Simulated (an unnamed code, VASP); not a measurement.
# KAlH4: VASP beside the unnamed code

Aim: how closely do two programs agree when they are given the same cell, functional and k mesh?

Method: plane waves, with VASP 6.6.1 beside it; single point at LDA, in the unnamed code.

## Step 1: Starting point

Symmetry: Pnma, No. 62, orthorhombic system. The conventional cell has a = 8.823 Å, b = 5.859 Å, c = 7.387 Å, α = 90.00°, β = 90.00°, γ = 90.00°. Nearest to K lie 6 H at 2.62 to 3.05 Å. Nearest to Al lie 4 H at 1.62 to 1.63 Å. Nearest to H lie 1 Al at 1.62 Å and 3 H at 2.57 to 2.69 Å and 1 K at 2.72 Å. Nearest to H lie 1 Al at 1.63 Å and 5 H at 2.57 to 3.09 Å and 2 K at 2.62 to 3.05 Å. H has 1 Al at 1.62 Å and 3 H at 2.69 to 2.72 Å and 1 K at 2.83 Å nearest. Farther neighbours are not listed.

## Step 2: VASP: single point, LDA

With cell and atoms fixed, the geometry can't cause a difference; cores, projectors, grids and the points listed under the comparison can.

Lines of VASP's logs that name or quote its potential files are left out.

The input, INCAR:

```
SYSTEM = KAlH4
PREC = Accurate
ENCUT = 400
EDIFF = 1E-07
NELM = 100
ISMEAR = 0
SIGMA = 0.01
LREAL = Auto
ALGO = Fast
GGA = CA
NBANDS = 56
LORBIT = 11
LWAVE = .FALSE.
LCHARG = .FALSE.
KPAR = 2
NCORE = 4
```

The input, POSCAR:

```
KAlH4
1.0
    8.8230000000      0.0000000000      0.0000000000
    0.0000000000      5.8590000000      0.0000000000
    0.0000000000      0.0000000000      7.3870000000
K Al H
4 4 16
Direct
    0.8280000000      0.7500000000      0.8350000000
    0.1720000000      0.2500000000      0.1650000000
    0.6720000000      0.2500000000      0.3350000000
    0.3280000000      0.7500000000      0.6650000000
    0.5710000000      0.2500000000      0.8230000000
    0.4290000000      0.7500000000      0.1770000000
    0.9290000000      0.7500000000      0.3230000000
    0.0710000000      0.2500000000      0.6770000000
    0.5870000000      0.7500000000      0.0640000000
    0.4130000000      0.2500000000      0.9360000000
    0.9130000000      0.2500000000      0.5640000000
    0.0870000000      0.7500000000      0.4360000000
    0.9400000000      0.9740000000      0.1930000000
    0.0600000000      0.4740000000      0.8070000000
    0.5600000000      0.0260000000      0.6930000000
    0.4400000000      0.5260000000      0.3070000000
    0.0600000000      0.0260000000      0.8070000000
    0.9400000000      0.5260000000      0.1930000000
    0.4400000000      0.9740000000      0.3070000000
    0.5600000000      0.4740000000      0.6930000000
    0.2170000000      0.2500000000      0.5440000000
    0.7830000000      0.7500000000      0.4560000000
    0.2830000000      0.7500000000      0.0440000000
    0.7170000000      0.2500000000      0.9560000000
```

The input, KPOINTS:

```
Automatic mesh
0
Gamma
2 3 3
0 0 0
```

PAW data sets: K_sv, Al and H (PBE family, release 64).

Command:

```sh
$ mpirun -np 8 vasp_std
```

Numbers of over 12 decimals in the logs are rounded to 6 here.

Log:

```text
[banner, memory and clock lines left out]
running    8 mpi-ranks, on    1 nodes
 distrk:  each k-point on    4 cores,    2 groups
 distr:  one band on    4 cores,    1 groups

 POSCAR found type information on POSCAR K AlH
 POSCAR found :  3 types and      24 ions
|                                                                             |
|               ----> ADVICE to this user running VASP <----                  |
|                                                                             |
|     You enforced a specific xc type in the INCAR file but a different       |
|     [... a line on the potential file left out ...]
|     I HOPE YOU KNOW WHAT YOU ARE DOING!                                     |
|                                                                             |

 LDA part: xc-table for (Slater(with rela. corr.)+CA(PZ))
 , standard interpolation
 POSCAR, INCAR and KPOINTS ok, starting setup
 FFT: planning ... GRIDC
 FFT: planning ... GRID_SOFT
 FFT: planning ... GRID
 WAVECAR not read
 entering main loop
       N       E                     dE             d eps       ncg     rms          rms(c)
DAV:   1     0.243974866433E+03    0.24397E+03   -0.22001E+04   896   0.775E+02
DAV:   2    -0.594862317314E+02   -0.30346E+03   -0.29394E+03  1072   0.220E+02
DAV:   3    -0.832595407994E+02   -0.23773E+02   -0.23684E+02  1304   0.483E+01
DAV:   4    -0.842193135399E+02   -0.95977E+00   -0.95673E+00  1400   0.880E+00
DAV:   5    -0.842615201234E+02   -0.42207E-01   -0.42203E-01  1256   0.152E+00    0.132E+01
RMM:   6    -0.798178048595E+02    0.44437E+01   -0.25186E+00  1134   0.351E+00    0.775E+00
RMM:   7    -0.782126634181E+02    0.16051E+01   -0.48043E+00  1374   0.458E+00    0.284E+00
RMM:   8    -0.782420008641E+02   -0.29337E-01   -0.24406E-01  1332   0.166E+00    0.622E-01
RMM:   9    -0.782350346632E+02    0.69662E-02   -0.11072E-01  1401   0.775E-01    0.258E-01
RMM:  10    -0.782381805172E+02   -0.31459E-02   -0.33882E-02  1491   0.453E-01    0.122E-01
RMM:  11    -0.782390417610E+02   -0.86124E-03   -0.67931E-03  1628   0.177E-01    0.207E-02
RMM:  12    -0.782393945604E+02   -0.35280E-03   -0.26767E-03  1728   0.102E-01    0.220E-02
RMM:  13    -0.782395490829E+02   -0.15452E-03   -0.11887E-03  1705   0.653E-02    0.147E-02
WARNING in EDDRMM: call to ZHEGV failed, returncode =   8  4     45
RMM:  14    -0.782396204975E+02   -0.71415E-04   -0.55165E-04  1692   0.444E-02    0.548E-03
RMM:  15    -0.782396582738E+02   -0.37776E-04   -0.27266E-04  1722   0.306E-02    0.468E-03
RMM:  16    -0.782396763532E+02   -0.18079E-04   -0.13745E-04  1707   0.216E-02    0.233E-03
WARNING in EDDRMM: call to ZHEGV failed, returncode =   8  4     33
RMM:  17    -0.782396858896E+02   -0.95365E-05   -0.71264E-05  1702   0.154E-02    0.116E-03
 num prob  num prob  num prob RMM:  18    -0.782396909744E+02   -0.50848E-05   -0.37685E-05  1635   0.109E-02    0.111E-03
 num prob  num prob  num prob WARNING in EDDRMM: call to ZHEGV failed, returncode =   8  4     53
 num prob RMM:  19    -0.782396936706E+02   -0.26962E-05   -0.20383E-05  1608   0.793E-03    0.548E-04
 num prob  num prob  num prob  num prob  num prob  num prob  num prob  num prob RMM:  20    -0.782396951538E+02   -0.14832E-05   -0.11245E-05  1527   0.579E-03    0.983E-05
 num prob  num prob  num prob  num prob  num prob  num prob  num prob  num prob  num prob  num prob  num prob  num prob  num prob  num prob  num prob  num prob  num prob  num prob RMM:  21    -0.782396959838E+02   -0.83003E-06   -0.62252E-06  1411   0.429E-03    0.206E-04
 num prob  num prob  num prob WARNING in EDDRMM: call to ZHEGV failed, returncode =   8  4     31
 num prob  num prob  num prob  num prob  num prob  num prob  num prob  num prob  num prob  num prob WARNING in EDDRMM: call to ZHEGV failed, returncode =   6  3     48
 num prob  num prob  num prob  num prob  num prob  num prob  num prob  num prob  num prob  num prob RMM:  22    -0.782396964556E+02   -0.47179E-06   -0.36033E-06  1283   0.329E-03    0.107E-04
 num prob  num prob  num prob  num prob  num prob  num prob  num prob  num prob  num prob  num prob  num prob  num prob  num prob  num prob  num prob  num prob  num prob  num prob  num prob  num prob  num prob  num prob  num prob  num prob  num prob  num prob  num prob  num prob  num prob  num prob  num prob  num prob RMM:  23    -0.782396967230E+02   -0.26741E-06   -0.20612E-06  1170   0.257E-03    0.618E-05
 num prob  num prob  num prob  num prob  num prob  num prob  num prob  num prob  num prob  num prob  num prob  num prob  num prob  num prob  num prob  num prob  num prob  num prob  num prob  num prob  num prob  num prob  num prob  num prob  num prob  num prob  num prob  num prob  num prob  num prob  num prob  num prob  num prob  num prob  num prob  num prob  num prob  num prob  num prob  num prob  num prob  num prob  num prob  num prob RMM:  24    -0.782396968746E+02   -0.15157E-06   -0.11904E-06  1008   0.206E-03    0.115E-04
 num prob  num prob  num prob  num prob  num prob  num prob  num prob  num prob  num prob  num prob  num prob  num prob  num prob  num prob  num prob  num prob  num prob  num prob  num prob  num prob  num prob  num prob  num prob  num prob  num prob  num prob  num prob  num prob  num prob  num prob RMM:  25    -0.782396969810E+02   -0.10643E-06   -0.88803E-07   982   0.175E-03    0.476E-04
 num prob  num prob  num prob  num prob  num prob  num prob  num prob  num prob  num prob  num prob  num prob  num prob  num prob  num prob  num prob  num prob  num prob  num prob  num prob  num prob  num prob  num prob  num prob  num prob  num prob  num prob  num prob  num prob  num prob  num prob  num prob  num prob  num prob  num prob  num prob  num prob  num prob RMM:  26    -0.782396970461E+02   -0.65118E-07   -0.48808E-07   921   0.140E-03
   1 F= -.78239697E+02 E0= -.78239697E+02  d E =-.393317E-13
```

OUTCAR, selected parts (step 2):

```text
ion  position               nearest neighbor table
   1  0.828  0.750  0.835-
   2  0.172  0.250  0.165-
   3  0.672  0.250  0.335-
   4  0.328  0.750  0.665-
   5  0.571  0.250  0.823-  24 1.62  10 1.62  20 1.63  15 1.63
   6  0.429  0.750  0.177-  23 1.62   9 1.62  19 1.63  16 1.63
   7  0.929  0.750  0.323-  22 1.62  12 1.62  18 1.63  13 1.63
   8  0.071  0.250  0.677-  21 1.62  11 1.62  17 1.63  14 1.63
   9  0.587  0.750  0.064-   6 1.62
  10  0.413  0.250  0.936-   5 1.62
  11  0.913  0.250  0.564-   8 1.62
  12  0.087  0.750  0.436-   7 1.62
  13  0.940  0.974  0.193-   7 1.63
  14  0.060  0.474  0.807-   8 1.63
  15  0.560  0.026  0.693-   5 1.63
  16  0.440  0.526  0.307-   6 1.63
  17  0.060  0.026  0.807-   8 1.63
  18  0.940  0.526  0.193-   7 1.63
  19  0.440  0.974  0.307-   6 1.63
  20  0.560  0.474  0.693-   5 1.63
  21  0.217  0.250  0.544-   8 1.62
  22  0.783  0.750  0.456-   7 1.62
  23  0.283  0.750  0.044-   6 1.62
  24  0.717  0.250  0.956-   5 1.62

  LATTYP: Found a simple orthorhombic cell.
 ALAT       =     5.8590000000
 B/A-ratio  =     1.2607953576
 C/A-ratio  =     1.5058883769

 Subroutine GETGRP returns: Found  8 space group operations
 (whereof  2 operations were pure point group operations)

The static configuration has the point symmetry S_2 .
 The point group associated with its full space group is D_2h.

 Found      8 irreducible k-points:

   k-points           NKPTS =      8   k-points in BZ     NKDIM =      8   number of bands    NBANDS=     56

   dimension x,y,z NGX =    60 NGY =   40 NGZ =   48
   dimension x,y,z NGXF=   120 NGYF=   80 NGZF=   96

   ENCUT  =  400.0 eV  29.40 Ry    5.42 a.u.  14.39  9.55 12.05*2*pi/ulx,y,z

   NELECT =      64.0000    total number of electrons

 k-points in reciprocal lattice and weights: Automatic mesh
   0.00000000  0.00000000  0.00000000       0.056
   0.50000000  0.00000000  0.00000000       0.056
   0.00000000  0.33333333  0.00000000       0.111
   0.50000000  0.33333333  0.00000000       0.111
   0.00000000  0.00000000  0.33333333       0.111
   0.50000000  0.00000000  0.33333333       0.111
   0.00000000  0.33333333  0.33333333       0.222
   0.50000000  0.33333333  0.33333333       0.222

 average (electrostatic) potential at core
       1 -37.3221       2 -37.3221       3 -37.3221       4 -37.3221       5 -78.8206
       6 -78.8206       7 -78.8206       8 -78.8206       9 -34.7444      10 -34.7444
      11 -34.7444      12 -34.7444      13 -34.9175      14 -34.9175      15 -34.9175
      16 -34.9175      17 -34.9175      18 -34.9175      19 -34.9175      20 -34.9175
      21 -35.0033      22 -35.0033      23 -35.0033      24 -35.0033

 E-fermi :  -2.2033

 k-point     1 :       0.0000    0.0000    0.0000
  band No.  band energies     occupation
    ...
     28      -2.7151      2.00000
     29      -2.6736      2.00000
     30      -2.6351      2.00000
     31      -2.6304      2.00000
     32      -2.4940      2.00000
     33       2.4184      0.00000
     34       2.8165      0.00000
     35       2.9468      0.00000
     36       3.0333      0.00000
     37       3.0791      0.00000
    ...

 k-point     2 :       0.5000    0.0000    0.0000
  band No.  band energies     occupation
    ...
     28      -2.8560      2.00000
     29      -2.6745      2.00000
     30      -2.6745      2.00000
     31      -2.5951      2.00000
     32      -2.5951      2.00000
     33       2.5785      0.00000
     34       2.5785      0.00000
     35       2.7647      0.00000
     36       2.7647      0.00000
     37       3.0170      0.00000
    ...

 k-point     3 :       0.0000    0.3333    0.0000
  band No.  band energies     occupation
    ...
     28      -2.8797      2.00000
     29      -2.8274      2.00000
     30      -2.7038      2.00000
     31      -2.6297      2.00000
     32      -2.4374      2.00000
     33       2.7500      0.00000
     34       3.0060      0.00000
     35       3.1062      0.00000
     36       3.1705      0.00000
     37       3.4882      0.00000
    ...

  Total       -3.6827044     -3.6231572     -3.5974539      0.0000000     -0.0000000      0.0000000
  in kB      -15.4514617    -15.2016205    -15.0937775      0.0000000     -0.0000000      0.0000000
  external PRESSURE =     -15.2489532 kB  Pullay stress =       0.0000000 kB

  energy-cutoff  :      400.00
  volume of cell :      381.86
      direct lattice vectors                 reciprocal lattice vectors
     8.823000000  0.000000000  0.000000000     0.113340134  0.000000000  0.000000000
     0.000000000  5.859000000  0.000000000     0.000000000  0.170677590  0.000000000
     0.000000000  0.000000000  7.387000000     0.000000000  0.000000000  0.135372952

 POSITION                                       TOTAL-FORCE (eV/Angst)
 -----------------------------------------------------------------------------------
      7.30544      4.39425      6.16815        -0.095451     -0.000000      0.001333
      1.51756      1.46475      1.21885         0.095451     -0.000000     -0.001333
      5.92906      1.46475      2.47465         0.095451     -0.000000      0.001333
      2.89394      4.39425      4.91235        -0.095451     -0.000000     -0.001333
      5.03793      1.46475      6.07950        -0.457437     -0.000000      0.026519
      3.78507      4.39425      1.30750         0.457437     -0.000000     -0.026519
      8.19657      4.39425      2.38600         0.457437     -0.000000      0.026519
      0.62643      1.46475      5.00100        -0.457437     -0.000000     -0.026519
      5.17910      4.39425      0.47277         0.210133     -0.000000     -0.238332
      3.64390      1.46475      6.91423        -0.210133     -0.000000      0.238332
      8.05540      1.46475      4.16627        -0.210133     -0.000000     -0.238332
      0.76760      4.39425      3.22073         0.210133     -0.000000      0.238332
      8.29362      5.70667      1.42569        -0.268041      0.152216     -0.130512
      0.52938      2.77717      5.96131         0.268041      0.152216      0.130512
      4.94088      0.15233      5.11919         0.268041     -0.152216     -0.130512
      3.88212      3.08183      2.26781        -0.268041     -0.152216      0.130512
      0.52938      0.15233      5.96131         0.268041     -0.152216      0.130512
      8.29362      3.08183      1.42569        -0.268041     -0.152216     -0.130512
      3.88212      5.70667      2.26781        -0.268041      0.152216      0.130512
      4.94088      2.77717      5.11919         0.268041      0.152216     -0.130512
      1.91459      1.46475      4.01853         0.191771     -0.000000     -0.038927
      6.90841      4.39425      3.36847        -0.191771     -0.000000      0.038927
      2.49691      4.39425      0.32503        -0.191771     -0.000000     -0.038927
      6.32609      1.46475      7.06197         0.191771     -0.000000      0.038927
 -----------------------------------------------------------------------------------
    total drift:                                0.000000     -0.000000     -0.000000

  FREE ENERGIE OF THE ION-ELECTRON SYSTEM (eV)
  ---------------------------------------------------
  free  energy   TOTEN  =       -78.2396970461 eV

  energy  without entropy=      -78.2396970461  energy(sigma->0) =      -78.23969705

 total charge
# of ion       s       p       d       tot
------------------------------------------
    1        1.950   5.511   0.022   7.483
    2        1.950   5.511   0.022   7.483
    3        1.950   5.511   0.022   7.483
    4        1.950   5.511   0.022   7.483
    5        0.397   0.453   0.000   0.851
    6        0.397   0.453   0.000   0.851
    7        0.397   0.453   0.000   0.851
    8        0.397   0.453   0.000   0.851
    9        0.539   0.005   0.000   0.544
   10        0.539   0.005   0.000   0.544
   11        0.539   0.005   0.000   0.544
   12        0.539   0.005   0.000   0.544
   13        0.542   0.005   0.000   0.547
   14        0.542   0.005   0.000   0.547
   15        0.542   0.005   0.000   0.547
   16        0.542   0.005   0.000   0.547
   17        0.542   0.005   0.000   0.547
   18        0.542   0.005   0.000   0.547
   19        0.542   0.005   0.000   0.547
   20        0.542   0.005   0.000   0.547
   21        0.536   0.005   0.000   0.541
   22        0.536   0.005   0.000   0.541
   23        0.536   0.005   0.000   0.541
   24        0.536   0.005   0.000   0.541
--------------------------------------------------
tot         18.027  23.936   0.087  42.051

[... 3 further parts left out ...]
```

The run ends at a pressure of -1.52 GPa, with forces up to 0.46 eV/Å.

[end of part 1 of 2]

[Lines on the potential files, build, host, timing and source positions are cut from VASP's logs without a mark.]

[Logs are printed without paths, hosts, clocks, repeated set-up lines and the standing remarks that a program may print on its own settings, such as how far it seeks lower states.]

[Hosts, paths, dates, database ids (printed as entryN), source tags and the programs' standing remarks are cut or masked in the printed files.]
